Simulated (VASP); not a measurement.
# Zn3CdSe4 (P-43m) in VASP: relaxation of cell and atoms with PBEsol

Aim: the relaxation of cell and atoms of Zn3CdSe4 with PBEsol.

Program: VASP 6.6.1. These are calculated values, not measurements. Logs are shortened: lines on timing, memory, paths and dates and some standing lists are left out, and cuts for length are marked.

### 1 The cell of the first run

The structure is cubic, space group P-43m (No. 215). Conventional cell: a = 5.781 Å, b = 5.781 Å, c = 5.781 Å, α = 90.00°, β = 90.00°, γ = 90.00°. Within 3.3 Å of Zn (site symmetry -42m) lie 4 Se at 2.47 Å. Cd (site symmetry -43m) has 4 Se at 2.62 Å within 3.5 Å. Within 3.3 Å of Se (site symmetry 3m) lie 3 Zn at 2.47 Å and 1 Cd at 2.62 Å.

### 2 Relaxation of cell and atoms, PBEsol

File INCAR:

```
SYSTEM = Zn3CdSe4
PREC = Accurate ; ENCUT = 600
EDIFF = 1E-7 ; ISMEAR = 0
SIGMA = 0.02 ; LREAL = .FALSE.
LASPH = .TRUE. ; NELM = 60
ALGO = Normal ; ISIF = 3
LWAVE = .FALSE. ; LCHARG = .FALSE.
GGA = PS ; IBRION = 2
NSW = 100 ; EDIFFG = -0.005
```

File KPOINTS:

```
regular mesh
0
G
  6 6 6
  0 0 0
```

File POSCAR:

```
Zn3CdSe4
1.0
    5.7811255900      0.0000000000      0.0000000000
    0.0000000000      5.7811255900      0.0000000000
    0.0000000000      0.0000000000      5.7811255900
Zn Cd Se
3 1 4
Direct
    0.0000000000      0.5000000000      0.5000000000
    0.5000000000      0.5000000000      0.0000000000
    0.5000000000      0.0000000000      0.5000000000
    0.0000000000      0.0000000000      0.0000000000
    0.7384977200      0.7384977200      0.2615022800
    0.7384977200      0.2615022800      0.7384977200
    0.2615022800      0.7384977200      0.7384977200
    0.2615022800      0.2615022800      0.2615022800
```

Potentials or basis: VASP PAW PBE potentials, release 64 (Zn, Cd, Se).

On the command line:

```bash
$ cat potpaw_PBE.64/Zn/POTCAR potpaw_PBE.64/Cd/POTCAR potpaw_PBE.64/Se/POTCAR > POTCAR
$ mpirun -np 1 vasp_std > vasp.out
```

OUTCAR:

```text
SYSTEM = Zn3CdSe4
   PREC = Accurate
   ENCUT = 600
   EDIFF = 1E-7
   ISMEAR = 0
   LREAL = .FALSE.
   LASPH = .TRUE.
   NELM = 60
   ISIF = 3
   GGA = PS
   IBRION = 2
   NSW = 100
   EDIFFG = -0.005

 ion  position               nearest neighbor table
   1  0.000  0.500  0.500-   5 2.47   6 2.47   7 2.47   8 2.47
   2  0.500  0.500  0.000-   5 2.47   6 2.47   7 2.47   8 2.47
   3  0.500  0.000  0.500-   5 2.47   6 2.47   7 2.47   8 2.47
   4  0.000  0.000  0.000-   5 2.62   6 2.62   7 2.62   8 2.62
   5  0.738  0.738  0.262-   1 2.47   2 2.47   3 2.47   4 2.62
   6  0.738  0.262  0.738-   1 2.47   2 2.47   3 2.47   4 2.62
   7  0.262  0.738  0.738-   1 2.47   2 2.47   3 2.47   4 2.62
   8  0.262  0.262  0.262-   1 2.47   2 2.47   3 2.47   4 2.62

  LATTYP: Found a simple cubic cell.
 ALAT       =     5.7811255900

  Lattice vectors:

 A1 = (   5.7811255900,   0.0000000000,   0.0000000000)
 A2 = (   0.0000000000,   5.7811255900,   0.0000000000)
 A3 = (   0.0000000000,   0.0000000000,   5.7811255900)

Analysis of symmetry for initial positions (statically):
=====================================================================
 Subroutine PRICEL returns:
 Original cell was already a primitive cell.

 Routine SETGRP: Setting up the symmetry group for a
 simple cubic supercell.

 Subroutine GETGRP returns: Found 24 space group operations
 (whereof 24 operations were pure point group operations)
 out of a pool of 48 trial point group operations.

The static configuration has the point symmetry T_d .

Analysis of symmetry for dynamics (positions and initial velocities):
=====================================================================
 Subroutine PRICEL returns:
 Original cell was already a primitive cell.

 Routine SETGRP: Setting up the symmetry group for a
 simple cubic supercell.

 Subroutine GETGRP returns: Found 24 space group operations
 (whereof 24 operations were pure point group operations)
 out of a pool of 48 trial point group operations.

The dynamic configuration has the point symmetry T_d .

 Subroutine INISYM returns: Found 24 space group operations
 (whereof 24 operations are pure point group operations),
 and found     1 'primitive' translations

----------------------------------------------------------------------------------------

                                     Primitive cell

  volume of cell :     193.2134

  direct lattice vectors                    reciprocal lattice vectors
     5.781125590  0.000000000  0.000000000     0.172976695  0.000000000  0.000000000
     0.000000000  5.781125590  0.000000000     0.000000000  0.172976695  0.000000000
     0.000000000  0.000000000  5.781125590     0.000000000  0.000000000  0.172976695

  length of vectors
     5.781125590  5.781125590  5.781125590     0.172976695  0.172976695  0.172976695

  position of ions in fractional coordinates (direct lattice)
     0.000000000  0.500000000  0.500000000
     0.500000000  0.500000000  0.000000000
     0.500000000  0.000000000  0.500000000
     0.000000000  0.000000000  0.000000000
     0.738497720  0.738497720  0.261502280
     0.738497720  0.261502280  0.738497720
     0.261502280  0.738497720  0.738497720
     0.261502280  0.261502280  0.261502280

  ion indices of the primitive-cell ions
   primitive index   ion index
                 1           1
                 2           2
                 3           3
                 4           4
                 5           5
                 6           6
                 7           7
                 8           8

----------------------------------------------------------------------------------------

 KPOINTS: regular mesh

Automatic generation of k-mesh.
 Grid dimensions read from file:
 generate k-points for:    6    6    6

 Generating k-lattice:

  Cartesian coordinates                     Fractional coordinates (reciprocal lattice)
     0.028829449  0.000000000  0.000000000     0.166666667  0.000000000  0.000000000
     0.000000000  0.028829449  0.000000000     0.000000000  0.166666667  0.000000000
     0.000000000  0.000000000  0.028829449     0.000000000  0.000000000  0.166666667

  Length of vectors
     0.028829449  0.028829449  0.028829449

  Shift w.r.t. Gamma in fractional coordinates (k-lattice)
     0.000000000  0.000000000  0.000000000

 Subroutine IBZKPT returns following result:
 ===========================================

 Found     20 irreducible k-points:

 Following reciprocal coordinates:
            Coordinates               Weight
  0.000000  0.000000  0.000000      1.000000
  0.166667  0.000000  0.000000      6.000000
  0.333333  0.000000  0.000000      6.000000
  0.500000  0.000000  0.000000      3.000000
  0.166667  0.166667  0.000000     12.000000
  0.333333  0.166667  0.000000     24.000000
[... 12 lines left out ...]
  0.500000  0.500000  0.333333      6.000000
  0.500000  0.500000  0.500000      1.000000
   k-points           NKPTS =     20   k-points in BZ     NKDIM =     20   number of bands    NBANDS=     43
   number of dos      NEDOS =    301   number of ions     NIONS =      8
   total plane-waves  NPLWV = 110592
   dimension x,y,z NGX =    48 NGY =   48 NGZ =   48
   dimension x,y,z NGXF=    96 NGYF=   96 NGZF=   96
   ions per type =               3   1   4
   NGX,Y,Z   is equivalent  to a cutoff of  13.80, 13.80, 13.80 a.u.
   NGXF,Y,Z  is equivalent  to a cutoff of  27.61, 27.61, 27.61 a.u.
 SYSTEM =  Zn3CdSe4
   PREC   = accura    normal or accurate (medium, high low for compatibility)
   ISTART =      0    job   : 0-new  1-cont  2-samecut
   ICHARG =      2    charge: 1-file 2-atom 10-const
   ISPIN  =      1    spin polarized calculation?
   LNONCOLLINEAR =      F non collinear calculations
   LSORBIT =      F    spin-orbit coupling
   LASPH  =      T    aspherical Exc in radial PAW
   ENCUT  =  600.0 eV  44.10 Ry    6.64 a.u.  11.55 11.55 11.55*2*pi/ulx,y,z
   NELM   =     60;   NELMIN=  2; NELMDL= -5     # of ELM steps
   EDIFF  = 0.1E-06   stopping-criterion for ELM
   LREAL  =      F    real-space projection
   EDIFFG = -.5E-02   stopping-criterion for IOM
   NSW    =    100    number of steps for IOM
   IBRION =      2    ionic relax: 0-MD 1-quasi-New 2-CG
   NFREE  =      1    steps in history (QN), initial steepest desc. (CG)
   ISIF   =      3    stress and relaxation
   ISYM   =      2    0-nonsym 1-usesym 2-fastsym
   POTIM  = 0.5000    time-step for ionic-motion
   TEBEG  =    0.0;   TEEND  =   0.0 temperature during run
   PSTRESS=    0.0 pullay stress
   NELECT =      72.0000    total number of electrons
   NUPDOWN=      -1.0000    fix difference up-down
   EMIN   =  10.00;   EMAX   =-10.00  energy-range for DOS
   EFERMI =   0.00;   METHOD = LEGACY
   ISMEAR =     0;   SIGMA  =   0.02  broadening in eV -4-tet -1-fermi 0-gaus
   EFERMI_NEDOS =   21; number of points for ismear=-14 and -15
   IALGO  =     38    algorithm
   IMIX   =      4    mixing-type and parameters
     AMIX     =   0.40;   BMIX     =  1.00
     AMIX_MAG =   1.60;   BMIX_MAG =  1.00
  volume/ion in A,a.u.               =      24.15       162.98
  Fermi-wavevector in a.u.,A,eV,Ry     =   1.178076  2.226241 18.883019  1.387863
  Thomas-Fermi vector in A             =   2.314411
   LORBIT       =      0    0 simple, 1 ext, 2 COOP (PROOUT), +10 PAW based schemes
   GGA     = PS    functional components
   LHFCALC =     F    Hartree Fock is set to
   AEXX    =    0.0000 exact exchange contribution
   IVDW    =     0    specifies the selected vdW correction
   LEPSILON=     F    determine dielectric tensor
   LRPA    =     F    only Hartree local field effects (RPA)
 conjugate gradient relaxation of ions
 non-spin polarized calculation
 Gauss-broadening in eV      SIGMA  =   0.02
  energy-cutoff  :      600.00
  volume of cell :      193.21
 maximum number of plane-waves:      6488
 NGX is ok and might be reduce to    48
   NGX = 23   NGY = 23   NGZ = 23

--------------------------------------- Ionic step        1  -------------------------------------------

 number of electron      71.9999961 magnetization

 Free energy of the ion-electron system (eV)
  ---------------------------------------------------
  ext. energy  EPLUGINS =         0.00000000
  ---------------------------------------------------
  free energy    TOTEN  =       -26.39596075 eV

  energy without entropy =      -26.39596075  energy(sigma->0) =      -26.39596075

------------------------ aborting loop because EDIFF is reached ----------------------------------------

  FORCE on cell =-STRESS in cart. coord.  units (eV):
  Direction    XX          YY          ZZ          XY          YZ          ZX
  --------------------------------------------------------------------------------------
  -------------------------------------------------------------------------------------
  Total       -1.0406401     -1.0406401     -1.0406401      0.0000000      0.0000000      0.0000000
  in kB       -8.6292671     -8.6292671     -8.6292671      0.0000000      0.0000000      0.0000000
  external PRESSURE =      -8.6292671 kB  Pullay stress =       0.0000000 kB

 VOLUME and BASIS-vectors are now :
 -----------------------------------------------------------------------------
  energy-cutoff  :      600.00
  volume of cell :      193.21
      direct lattice vectors                 reciprocal lattice vectors
     5.781125590  0.000000000  0.000000000     0.172976695  0.000000000  0.000000000
     0.000000000  5.781125590  0.000000000     0.000000000  0.172976695  0.000000000
     0.000000000  0.000000000  5.781125590     0.000000000  0.000000000  0.172976695
[... 43 lines left out ...]
 POSITION                                       TOTAL-FORCE (eV/Angst)
 -----------------------------------------------------------------------------------
      5.74485      2.87242      2.87242        -0.000000      0.000000      0.000000
      2.87242      2.87242      5.74485        -0.000000      0.000000      0.000000
      2.87242      0.00000      2.87242        -0.000000      0.000000      0.000000
      0.00000      5.74485      5.74485        -0.000000     -0.000000      0.000000
      4.24303      4.24303      1.50182        -0.001980     -0.001980      0.001980
      4.24303      1.50182      4.24303        -0.001980      0.001980     -0.001980
      1.50182      4.24303      4.24303         0.001980     -0.001980     -0.001980
      1.50182      1.50182      1.50182         0.001980      0.001980      0.001980
 -----------------------------------------------------------------------------------
    total drift:                               -0.000000     -0.000000      0.000000

  FREE ENERGIE OF THE ION-ELECTRON SYSTEM (eV)
  ---------------------------------------------------
  free  energy   TOTEN  =       -26.4029002808 eV

  energy  without entropy=      -26.4029002808  energy(sigma->0) =      -26.40290028

--------------------------------------- Ionic step        3  -------------------------------------------

 number of electron      71.9999957 magnetization

 Free energy of the ion-electron system (eV)
  ---------------------------------------------------
  ext. energy  EPLUGINS =         0.00000000
  ---------------------------------------------------
  free energy    TOTEN  =       -26.40359620 eV

  energy without entropy =      -26.40359620  energy(sigma->0) =      -26.40359620

 E-fermi :   1.4898     XC(G=0):  -9.4669

 val. band max:        1.3859079110   @ k =   0.0000   0.0000   0.0000
 cond. band min:       2.3566111609   @ k =   0.0000   0.0000   0.0000
 fundamental gap:      0.9707032499
 Fermi energy:         1.4898429372

 k-point     1 :       0.0000    0.0000    0.0000
  band No.  band energies     occupation
      1     -11.7824      2.00000
      2     -10.8350      2.00000
      3     -10.8350      2.00000
      4     -10.8350      2.00000
      5      -6.3097      2.00000
      6      -6.3097      2.00000
[... 931 lines left out ...]
 POSITION                                       TOTAL-FORCE (eV/Angst)
 -----------------------------------------------------------------------------------
      0.00000      2.87657      2.87657         0.000000     -0.000000     -0.000000
      2.87657      2.87657      0.00000         0.000000      0.000000     -0.000000
      2.87657      0.00000      2.87657         0.000000      0.000000     -0.000000
      5.75314      0.00000      0.00000         0.000000     -0.000000     -0.000000
      4.24904      4.24904      1.50409         0.000832      0.000832     -0.000832
      4.24904      1.50409      4.24904         0.000832     -0.000832      0.000832
      1.50409      4.24904      4.24904        -0.000832      0.000832      0.000832
      1.50409      1.50409      1.50409        -0.000832     -0.000832     -0.000832
 -----------------------------------------------------------------------------------
    total drift:                               -0.000000     -0.000000      0.000000

  FREE ENERGIE OF THE ION-ELECTRON SYSTEM (eV)
  ---------------------------------------------------
  free  energy   TOTEN  =       -26.4035962013 eV

  energy  without entropy=      -26.4035962013  energy(sigma->0) =      -26.40359620

 reached required accuracy - stopping structural energy minimisation
```

Run time: 3.8 min. Hardware: 1 thread of Intel Xeon 6975P-C (Granite Rapids), shared host; peak memory 0.46 GiB.

Results:

```yaml
Free_energy: -26.4036 eV
Relaxed_volume: 23.80 Å³/atom
Relaxed_cell: a = 5.753 Å, b = 5.753 Å, c = 5.753 Å, α = 90.00°, β = 90.00°, γ = 90.00°
Space_group_after_relaxing_to_0.1_Å: P-43m (No. 215)
Energy_gained_by_relaxing: 1.0 meV/atom
Ionic_steps: 3
Pressure_after_relaxing: 0.0 GPa
Band_gap_on_the_k_mesh: 0.97 eV
```

The path:
```
step  energy change (eV)  largest force (eV/Å)  pressure (GPa)  volume (Å³)
   1              0.0000                0.0171           -0.86       193.21
   2             -0.0069                0.0034            0.27       189.60
   3             -0.0076                0.0014            0.00       190.42
```

Final structure:
```
CELL_PARAMETERS angstrom
5.75314 0.00000 0.00000
0.00000 5.75314 0.00000
0.00000 0.00000 5.75314
ATOMIC_POSITIONS crystal
Zn 0.00000 0.50000 0.50000
Zn 0.50000 0.50000 0.00000
Zn 0.50000 0.00000 0.50000
Cd 0.00000 0.00000 0.00000
Se 0.73856 0.73856 0.26144
Se 0.73856 0.26144 0.73856
Se 0.26144 0.73856 0.73856
Se 0.26144 0.26144 0.26144
```

Levels at points of the mesh, in eV from the valence-band top:
```csv
k point,band 32,band 33,band 34,band 35,band 36,band 37,band 38,band 39,band 40,band 41
"(0.00, 0.00, 0.00)",-2.11,-2.11,0.00,0.00,0.00,0.97,2.90,2.90,2.90,3.17
"(0.50, 0.00, 0.00)",-2.62,-1.35,-1.35,-1.04,-1.04,3.57,3.71,3.93,4.05,5.27
"(0.50, 0.50, 0.00)",-2.39,-1.20,-0.83,-0.75,-0.75,3.81,3.81,3.97,4.36,5.69
"(0.50, 0.50, 0.50)",-0.89,-0.89,-0.65,-0.65,-0.65,2.35,2.35,2.35,2.55,6.08
```

Caveat: the PAW data sets were made with another functional, which shifts forces and pressure a little.
